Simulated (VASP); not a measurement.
Cu4S3 (a cell with a defect): single point with PBEsol

Cu4S3 (a cell with a defect):

```xyz
7
Lattice="0.0000 5.1601 5.1601 5.1601 0.0000 5.1601 2.5800 2.5800 0.0000" Properties=species:S:1:pos:R:3 pbc="T T T"
Cu    1.2900    1.2900    1.2900
Cu    3.8700    1.2900    3.8700
Cu    1.2900    3.8700    3.8700
Cu    3.8700    3.8700    6.4501
S     2.6073   -0.0272    2.5862
S     0.0000    2.5800    2.5800
S     2.5800    2.5800    5.1601
```

```json
{
  "Program": "VASP 6.6.1",
  "Task": "single point",
  "Functional": "PBEsol",
  "Potentials or basis": "VASP PAW PBE potentials, release 64 (Cu, S)",
  "Cutoff": "520 eV",
  "k mesh": "4 × 4 × 4",
  "Occupations": "fermi-dirac, width 0.1 eV",
  "Spin": "no spin polarisation",
  "Dipole correction": "no",
  "Further INCAR settings": "ALGO = Fast; EDIFF = 1e-06; NBANDS = 40"
}
```

- Pressure: -3.5 GPa
- Largest force: 0.898 eV/Å
- Band gap on the k mesh: none (metal or under the smearing width)

Forces in eV/Å, atoms in the order of the input:
```
Cu   0.081 -0.081  0.890
Cu  -0.433  0.433 -0.401
Cu   0.459 -0.459 -0.419
Cu   0.084 -0.084 -0.317
S   -0.008  0.008  0.006
S   -0.184  0.184 -0.032
S    0.002 -0.002  0.273
```

Stress tensor (GPa, compression positive):
```
-3.04  0.29 -0.21
 0.29 -3.04  0.21
-0.21  0.21 -4.27
```

Levels at points of the mesh, in eV from the Fermi level:
```
           k point  band 27  band 28  band 29  band 30  band 31  band 32  band 33  band 34  band 35  band 36
(0.00, 0.00, 0.00)    -1.16    -1.07    -0.77     0.14     0.58     0.74     0.87     3.88     4.31     4.70
(0.50, 0.00, 0.00)    -1.08    -0.96    -0.70    -0.08     0.66     0.67     0.97     2.60     4.64     4.91
(0.00, 0.50, 0.00)    -1.08    -0.94    -0.72    -0.09     0.68     0.69     0.97     2.62     4.66     4.91
(0.50, 0.50, 0.00)    -1.15    -0.97    -0.18    -0.14    -0.09     0.16     1.77     2.72     3.94     5.35
(0.00, 0.00, 0.50)    -1.53    -1.50    -1.01    -0.62    -0.58     0.17     0.35     3.54     4.27     4.31
(0.50, 0.00, 0.50)    -1.57    -1.28    -1.05    -0.85    -0.74    -0.64     1.89     2.69     3.27     4.80
(0.00, 0.50, 0.50)    -1.57    -1.27    -1.03    -0.85    -0.75    -0.65     1.88     2.70     3.30     4.78
(0.50, 0.50, 0.50)    -1.74    -1.65    -1.37    -1.31    -0.89     0.19     1.92     2.24     2.89     5.17
```

Wall time 4.2 min on 1 thread of Intel(R) Xeon(R) Platinum 8559C (Emerald Rapids), on a shared host, peak memory 0.33 GiB.

Caveat: the k mesh is coarse (spacing up to 0.53 Å⁻¹), so the values aren't converged; the PAW data sets were made with another functional, which shifts forces and pressure a little; the run has no spin polarisation. With open d or f shells a metallic result of PBEsol can be an artefact of self-interaction; +U or a hybrid may open a gap.
